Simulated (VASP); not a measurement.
## Which native defect does GaS form most easily?

Aim: formation energies of the vacancies and antisites of GaS, in the two limits of its composition. The start is a cell from a database of measured crystal structures.

Program: VASP 6.6.1. Level of theory: PBE; plane waves and PAW (Ga, S), in the first sound run; inputs show where later runs differ. Results are calculated unless marked as measured.

The experiments to compare with:

“Photoelectric Properties of GaS1−xSex (0 ≤ x ≤ 1) Layered Crystals” (2024, pmc:11054839) reports for GaS, 2H beta layered hexagonal, by optical absorption, Tauc plot (layered crystal grown by chemical vapour transport with I2, 300 K): band gap (indirect gap from Tauc plot) 2.58 eV [Tauc extrapolation of room-temperature absorption; excitonic effects not separated].

### 1. The host crystal

The structure is hexagonal, space group P6_3/mmc (No. 194). Conventional cell: a = 3.585 Å, b = 3.585 Å, c = 15.500 Å, α = 90.00°, β = 90.00°, γ = 120.00°. Nearest to Ga lie 3 S at 2.34 Å and 1 Ga at 2.48 Å. Nearest to S lie 3 Ga at 2.34 Å. Farther neighbours and most contacts between anions are not listed.

### 2. The host at zero pressure

First cell and atoms are relaxed at a raised cutoff, so that later runs start from this functional's own cell.

Contents of INCAR:

```
SYSTEM = GaS
PREC = Accurate
ENCUT = 350
EDIFF = 1E-06
NELM = 120
ISMEAR = 0
SIGMA = 0.05
LREAL = .FALSE.
ALGO = Normal
GGA = PE
NBANDS = 26
LORBIT = 11
LWAVE = .FALSE.
LCHARG = .FALSE.
KPAR = 8
IBRION = 2
NSW = 40
ISIF = 3
EDIFFG = -0.02
POTIM = 0.4
```

Contents of POSCAR:

```
GaS
1.0
    3.5850000000      0.0000000000      0.0000000000
   -1.7925000000      3.1047010726      0.0000000000
    0.0000000000      0.0000000000     15.5000000000
Ga S
4 4
Direct
    0.6666666667      0.3333333333      0.8300000000
    0.3333333333      0.6666666667      0.3300000000
    0.6666666667      0.3333333333      0.6700000000
    0.3333333333      0.6666666667      0.1700000000
    0.6666666667      0.3333333333      0.4000000000
    0.3333333333      0.6666666667      0.9000000000
    0.6666666667      0.3333333333      0.1000000000
    0.3333333333      0.6666666667      0.6000000000
```

Contents of KPOINTS:

```
Automatic mesh
0
Gamma
6 6 2
0 0 0
```

Potentials, in the order of the species: Ga and S (PBE family, release 64).

Started as:

```
mpirun -np 8 vasp_std
```

Output:

```text
[banner, memory and clock lines left out]
running    8 mpi-ranks, on    1 nodes
 distrk:  each k-point on    1 cores,    8 groups
 distr:  one band on    1 cores,    1 groups

 POSCAR found type information on POSCAR GaS
 POSCAR found :  2 types and       8 ions
|                                                                             |
|           W    W    AA    RRRRR   N    N  II  N    N   GGGG   !!!           |
|           W    W   A  A   R    R  NN   N  II  NN   N  G    G  !!!           |
|           W    W  A    A  R    R  N N  N  II  N N  N  G       !!!           |
|           W WW W  AAAAAA  RRRRR   N  N N  II  N  N N  G  GGG   !            |
|           WW  WW  A    A  R   R   N   NN  II  N   NN  G    G                |
|           W    W  A    A  R    R  N    N  II  N    N   GGGG   !!!           |
|                                                                             |
|     For optimal performance we recommend to set                             |
|       NCORE = 2 up to number-of-cores-per-socket                            |
|     NCORE specifies how many cores store one orbital (NPAR=cpu/NCORE).      |
|     This setting can greatly improve the performance of VASP for DFT.       |
|     The default, NCORE=1 might be grossly inefficient on modern             |
|     multi-core architectures or massively parallel machines. Do your        |
|     Unfortunately you need to use the default for GW and RPA                |
|     calculations (for HF NCORE is supported but not extensively tested      |
|     yet).                                                                   |
|                                                                             |

 LDA part: xc-table for (Slater+PW92), standard interpolation
 POSCAR, INCAR and KPOINTS ok, starting setup
 FFT: planning ... GRIDC
 FFT: planning ... GRID_SOFT
 FFT: planning ... GRID
 WAVECAR not read
 entering main loop
       N       E                     dE             d eps       ncg     rms          rms(c)
DAV:   1     0.141647499629E+03    0.14165E+03   -0.11517E+04   728   0.844E+02
DAV:   2    -0.218715555610E+02   -0.16352E+03   -0.15661E+03   972   0.170E+02
DAV:   3    -0.340461532855E+02   -0.12175E+02   -0.12094E+02   976   0.501E+01
DAV:   4    -0.342537605695E+02   -0.20761E+00   -0.20726E+00   912   0.769E+00
DAV:   5    -0.342589651238E+02   -0.52046E-02   -0.52011E-02   968   0.118E+00    0.134E+01
DAV:   6    -0.333392921531E+02    0.91967E+00   -0.16352E+00   854   0.526E+00    0.902E+00
DAV:   7    -0.332210312109E+02    0.11826E+00   -0.85651E-01   860   0.376E+00    0.161E+00
DAV:   8    -0.332038840803E+02    0.17147E-01   -0.96606E-02   886   0.142E+00    0.826E-01
DAV:   9    -0.332051693140E+02   -0.12852E-02   -0.10320E-02   860   0.498E-01    0.230E-01
DAV:  10    -0.332050791217E+02    0.90192E-04   -0.15768E-03   908   0.183E-01    0.190E-01
DAV:  11    -0.332052517731E+02   -0.17265E-03   -0.42242E-04   874   0.105E-01    0.396E-02
DAV:  12    -0.332052725432E+02   -0.20770E-04   -0.58562E-05   948   0.350E-02    0.379E-02
DAV:  13    -0.332052766106E+02   -0.40674E-05   -0.16498E-05   876   0.197E-02    0.127E-02
DAV:  14    -0.332052771054E+02   -0.49480E-06   -0.17853E-06   600   0.731E-03
   1 F= -.33205277E+02 E0= -.33205277E+02  d E =-.332053E+02
 curvature:   0.00 expect dE= 0.000E+00 dE for cont linesearch  0.000E+00
 trial: gam= 0.00000 g(F)=  0.253E-01 g(S)=  0.166E+00 ort = 0.000E+00 (trialstep = 0.100E+01)
 search vector abs. value=  0.191E+00
 bond charge predicted
       N       E                     dE             d eps       ncg     rms          rms(c)
DAV:   1    -0.334894231797E+02   -0.28415E+00   -0.50566E+00   772   0.102E+01    0.366E+00
DAV:   2    -0.332878292879E+02    0.20159E+00   -0.48585E-01   832   0.339E+00    0.109E+00
DAV:   3    -0.332685592607E+02    0.19270E-01   -0.13218E-01   762   0.142E+00    0.480E-01
DAV:   4    -0.332645857117E+02    0.39735E-02   -0.32663E-03   872   0.322E-01    0.290E-01
DAV:   5    -0.332630841426E+02    0.15016E-02   -0.19459E-03   860   0.196E-01    0.153E-01
DAV:   6    -0.332629262745E+02    0.15787E-03   -0.26976E-04   882   0.808E-02    0.573E-02
DAV:   7    -0.332628909811E+02    0.35293E-04   -0.89197E-05   796   0.443E-02    0.256E-02
DAV:   8    -0.332628919546E+02   -0.97353E-06   -0.10091E-05   908   0.147E-02    0.914E-03
DAV:   9    -0.332628901152E+02    0.18394E-05   -0.17565E-06   550   0.688E-03    0.461E-03
DAV:  10    -0.332628894945E+02    0.62068E-06   -0.62050E-07   400   0.359E-03
   2 F= -.33262889E+02 E0= -.33262889E+02  d E =-.576124E-01
[... from here on, the cycles between the ionic steps are left out ...]
   3 F= -.33272352E+02 E0= -.33272352E+02  d E =-.670745E-01
   4 F= -.33280524E+02 E0= -.33280524E+02  d E =-.817229E-02
   5 F= -.33288123E+02 E0= -.33288123E+02  d E =-.157709E-01
   6 F= -.33296072E+02 E0= -.33296072E+02  d E =-.794954E-02
   7 F= -.33308426E+02 E0= -.33308426E+02  d E =-.203031E-01
   8 F= -.33314711E+02 E0= -.33314711E+02  d E =-.628539E-02
   9 F= -.33329719E+02 E0= -.33329719E+02  d E =-.212932E-01
  10 F= -.33346096E+02 E0= -.33346096E+02  d E =-.376707E-01
  11 F= -.33342802E+02 E0= -.33342802E+02  d E =-.343767E-01
  12 F= -.33350388E+02 E0= -.33350388E+02  d E =-.419623E-01
  13 F= -.33353192E+02 E0= -.33353192E+02  d E =-.280390E-02
  14 F= -.33353193E+02 E0= -.33353193E+02  d E =-.280530E-02
  15 F= -.33353658E+02 E0= -.33353658E+02  d E =-.464958E-03
  16 F= -.33353847E+02 E0= -.33353847E+02  d E =-.653478E-03
  17 F= -.33354044E+02 E0= -.33354044E+02  d E =-.197450E-03
 trial-energy change:   -0.000197  1 .order   -0.000195   -0.000860    0.000470
 step:   1.3201(harm=  1.3201)  dis= 0.00406  next Energy=   -33.354125 (dE=-0.278E-03)
 bond charge predicted
       N       E                     dE             d eps       ncg     rms          rms(c)
DAV:   1    -0.333545065619E+02   -0.46224E-03   -0.35034E-02   746   0.768E-01    0.153E-01
DAV:   2    -0.333542073337E+02    0.29923E-03   -0.24848E-03   786   0.232E-01    0.815E-02
DAV:   3    -0.333541565152E+02    0.50818E-04   -0.18481E-04   824   0.612E-02    0.578E-02
DAV:   4    -0.333541289780E+02    0.27537E-04   -0.57145E-05   776   0.335E-02    0.240E-02
DAV:   5    -0.333541268462E+02    0.21319E-05   -0.19153E-05   880   0.184E-02    0.131E-02
DAV:   6    -0.333541269960E+02   -0.14985E-06   -0.98175E-07   444   0.561E-03
  18 F= -.33354127E+02 E0= -.33354127E+02  d E =-.280337E-03
 curvature:  -2.57 expect dE=-0.788E-04 dE for cont linesearch -0.508E-06
 trial: gam= 0.05844 g(F)=  0.242E-04 g(S)=  0.644E-05 ort =-0.180E-04 (trialstep = 0.190E+01)
 search vector abs. value=  0.341E-04
 reached required accuracy - stopping structural energy minimisation
```

Wall time 2 min (8 MPI ranks of Intel Xeon Platinum 8259CL at 2.50GHz (Skylake/Cascade Lake), shared host); peak memory 2.1 GiB.

Lines that name or quote the potential files are left out of all logs, and their timing lines are given in words.

Parts of OUTCAR (step 2):

```text
ion  position               nearest neighbor table
   1  0.667  0.333  0.830-   6 2.34   6 2.34   6 2.34   3 2.48
   2  0.333  0.667  0.330-   5 2.34   5 2.34   5 2.34   4 2.48
   3  0.667  0.333  0.670-   8 2.34   8 2.34   8 2.34   1 2.48
   4  0.333  0.667  0.170-   7 2.34   7 2.34   7 2.34   2 2.48
   5  0.667  0.333  0.400-   2 2.34   2 2.34   2 2.34
   6  0.333  0.667  0.900-   1 2.34   1 2.34   1 2.34
   7  0.667  0.333  0.100-   4 2.34   4 2.34   4 2.34
   8  0.333  0.667  0.600-   3 2.34   3 2.34   3 2.34

  LATTYP: Found a hexagonal cell.
 ALAT       =     3.5850000000
 C/A-ratio  =     4.3235704324

 Subroutine GETGRP returns: Found 24 space group operations
 (whereof 12 operations were pure point group operations)

The static configuration has the point symmetry D_3d.
 The point group associated with its full space group is D_6h.

 Found     14 irreducible k-points:

   k-points           NKPTS =     14   k-points in BZ     NKDIM =     14   number of bands    NBANDS=     26

   dimension x,y,z NGX =    24 NGY =   24 NGZ =   96
   dimension x,y,z NGXF=    48 NGYF=   48 NGZF=  192

   ENCUT  =  350.0 eV  25.72 Ry    5.07 a.u.   5.47  5.47 23.64*2*pi/ulx,y,z

   NELECT =      36.0000    total number of electrons

 k-points in reciprocal lattice and weights: Automatic mesh
   0.00000000  0.00000000  0.00000000       0.014
   0.16666667  0.00000000  0.00000000       0.083
   0.33333333  0.00000000  0.00000000       0.083
   0.50000000  0.00000000  0.00000000       0.042
   0.16666667  0.16666667  0.00000000       0.083
   0.33333333  0.16666667  0.00000000       0.167
   0.33333333  0.33333333  0.00000000       0.028
   0.00000000  0.00000000  0.50000000       0.014
   0.16666667  0.00000000  0.50000000       0.083
[...]
0.33333333  0.16666667  0.50000000       0.167
   0.33333333  0.33333333  0.50000000       0.028

 average (electrostatic) potential at core
       1 -15.6707       2 -15.6707       3 -15.6707       4 -15.6707       5 -89.7412
       6 -89.7412       7 -89.7412       8 -89.7412

 E-fermi :   1.6439

 k-point     1 :       0.0000    0.0000    0.0000
  band No.  band energies     occupation
    ...
     14       0.2384      2.00000
     15       0.2603      2.00000
     16       0.2603      2.00000
     17       0.6397      2.00000
     18       1.3713      2.00000
     19       3.2437      0.00000
     20       3.6803      0.00000
     21       4.5149      0.00000
     22       4.5546      0.00000
     23       6.3359      0.00000
    ...

 k-point     2 :       0.1667    0.0000    0.0000
  band No.  band energies     occupation
    ...
     14      -0.1975      2.00000
     15      -0.0964      2.00000
     16      -0.0662      2.00000
     17       0.8724      2.00000
     18       1.3217      2.00000
     19       4.2927      0.00000
     20       4.5024      0.00000
     21       4.8202      0.00000
     22       4.9527      0.00000
     23       6.1300      0.00000
    ...

 k-point     3 :       0.3333    0.0000    0.0000
  band No.  band energies     occupation
    ...
     14      -0.7916      2.00000
     15      -0.6458      2.00000
     16      -0.6089      2.00000
     17       0.6280      2.00000
     18       0.6563      2.00000
     19       3.6682      0.00000
     20       3.9434      0.00000
     21       4.0784      0.00000
     22       4.2296      0.00000
     23       6.1134      0.00000
    ...

  Total       -0.0083975     -0.0083975      0.0345475      0.0000000      0.0000000      0.0000000
  in kB       -0.0687885     -0.0687885      0.2829962      0.0000000      0.0000000      0.0000000
  external PRESSURE =       0.0484731 kB  Pullay stress =       0.0000000 kB

  energy-cutoff  :      350.00
  volume of cell :      195.59
      direct lattice vectors                 reciprocal lattice vectors
     3.642499683  0.000000000 -0.000000000     0.274536743  0.158503863 -0.000000000
    -1.821249842  3.154497259 -0.000000000    -0.000000000  0.317007725 -0.000000000
     0.000000000  0.000000000 17.022237345     0.000000000  0.000000000  0.058746684

 POSITION                                       TOTAL-FORCE (eV/Angst)
 -----------------------------------------------------------------------------------
      1.82125      1.05150     14.00437        -0.000000     -0.000000     -0.011481
     -0.00000      2.10300      5.49325         0.000000     -0.000000     -0.011481
      1.82125      1.05150     11.52898        -0.000000      0.000000      0.011481
     -0.00000      2.10300      3.01787         0.000000      0.000000      0.011481
      1.82125      1.05150      6.58226         0.000000     -0.000000      0.004984
     -0.00000      2.10300     15.09338        -0.000000     -0.000000      0.004984
      1.82125      1.05150      1.92885         0.000000      0.000000     -0.004984
     -0.00000      2.10300     10.43997        -0.000000      0.000000     -0.004984
 -----------------------------------------------------------------------------------
    total drift:                               -0.000000      0.000000     -0.000000

  FREE ENERGIE OF THE ION-ELECTRON SYSTEM (eV)
  ---------------------------------------------------
  free  energy   TOTEN  =       -33.3541269960 eV

  energy  without entropy=      -33.3541269960  energy(sigma->0) =      -33.35412700

 reached required accuracy - stopping structural energy minimisation

 total charge
# of ion       s       p       d       tot
------------------------------------------
    1        1.078   1.115   0.152   2.345
    2        1.078   1.115   0.152   2.345
    3        1.078   1.115   0.152   2.345
    4        1.078   1.115   0.152   2.345
    5        1.349   2.366   0.000   3.715
    6        1.349   2.366   0.000   3.715
    7        1.349   2.366   0.000   3.715
    8        1.349   2.366   0.000   3.715
--------------------------------------------------
tot          9.708  13.925   0.608  24.242

[... 3 further parts left out ...]
```

The gap is read on the k-mesh alone, so it is an upper bound where the band edges lie off the mesh. After so large a change of volume the plane waves of the start cell no longer fit, so the final stress carries a basis-set error. The data set Ga keeps the semicore shell frozen, which is cheaper and a little less accurate. The run keeps the 24 symmetry operations of its start, so it cannot find a distortion of lower symmetry.

Relaxation path:

```
step  energy less that of the first step (eV)  largest force (eV/Å)  pressure (GPa)  volume (Å³)
   1                                   0.0000                0.3594            3.09       172.52
   2                                  -0.0576                0.3877           -0.76       180.96
   3                                  -0.0671                0.2358            0.22       178.56
   4                                  -0.0752                0.1883            0.10       179.56
   5                                  -0.0828                0.1893           -0.12       181.53
   6                                  -0.0908                0.1386           -0.03       181.85
   7                                  -0.1031                0.0289            0.26       182.83
   8                                  -0.1094                0.0196            0.22       183.56
   9                                  -0.1244                0.0213            0.10       185.72
  10                                  -0.1408                0.0535           -0.06       190.01
  11                                  -0.1375                0.1239           -0.17       198.44
  12                                  -0.1451                0.0743           -0.07       193.11
  13                                  -0.1479                0.0618           -0.02       194.55
  14                                  -0.1479                0.0592           -0.02       194.52
  15                                  -0.1484                0.0348            0.22       194.97
  16                                  -0.1486                0.0094            0.14       194.82
  17                                  -0.1488                0.0227           -0.06       196.01
  18                                  -0.1488                0.0115            0.00       195.59
```

```csv
"conventional cell, symmetrised",before,after,change
a (Å),3.585,3.642,+1.6 %
b (Å),3.585,3.642,+1.6 %
c (Å),15.500,17.022,+9.8 %
volume (Å³/atom),21.57,24.45,+13.4 %
```

The atoms that moved most (Å, as changes of fractional coordinates times the final cell):

```
atom     dx     dy      dz  length
  S8  0.000  0.000   0.227   0.227
  S6  0.000  0.000  -0.227   0.227
  S7  0.000  0.000   0.227   0.227
  S5  0.000  0.000  -0.227   0.227
 Ga2  0.000  0.000  -0.124   0.124
 Ga4  0.000  0.000   0.124   0.124
 Ga3  0.000  0.000   0.124   0.124
 Ga1  0.000  0.000  -0.124   0.124
```

Final coordinates:

```cif
data_structure
_symmetry_space_group_name_H-M 'P 1'
_symmetry_Int_Tables_number 1
_cell_length_a 3.6425
_cell_length_b 3.6425
_cell_length_c 17.0222
_cell_angle_alpha 90.000
_cell_angle_beta 90.000
_cell_angle_gamma 120.000
_cell_volume 195.59
loop_
_atom_site_label
_atom_site_type_symbol
_atom_site_fract_x
_atom_site_fract_y
_atom_site_fract_z
_atom_site_occupancy
Ga1 Ga 0.66667 0.33333 0.82271 1
Ga2 Ga 0.33333 0.66667 0.32271 1
Ga3 Ga 0.66667 0.33333 0.67729 1
Ga4 Ga 0.33333 0.66667 0.17729 1
S5 S 0.66667 0.33333 0.38669 1
S6 S 0.33333 0.66667 0.88669 1
S7 S 0.66667 0.33333 0.11331 1
S8 S 0.33333 0.66667 0.61331 1
```

A gap read on the k-mesh alone can miss the band edges.

This step gave:

```yaml
electronic_cycles: 153
electrons: 36
free_energy_toten: -33.35 eV
fermi_energy: 1.644 eV
labelled_metallic_from_the_levels_on_this_mesh: no
gap_on_the_k_mesh: 1.872 eV
least_direct_gap_on_the_k_mesh: 1.872 eV
```

The run ended after 18 ionic steps, 0.149 eV below its first step, once forces and stress met EDIFFG = -0.02.

An edge changed by 10 % against the database cell. Without a dispersion term, weakly bound directions of a crystal swell by this much or more.

[end of part 1 of 17]

[Lines on the potential files, build, host, timing and source positions are cut from VASP's logs without a mark.]

[Logs are printed without paths, hosts, clocks, repeated set-up lines and the standing remarks that a program may print on its own settings, such as how far it seeks lower states.]

[Hosts, paths, dates, database ids (printed as entryN), source tags and the programs' standing remarks are cut or masked in the printed files.]

[In band tables of VASP the shares of atoms and orbitals are scaled to a sum of 1 inside the atoms' spheres.]

[Runs that stopped without an error message from VASP are left out.]
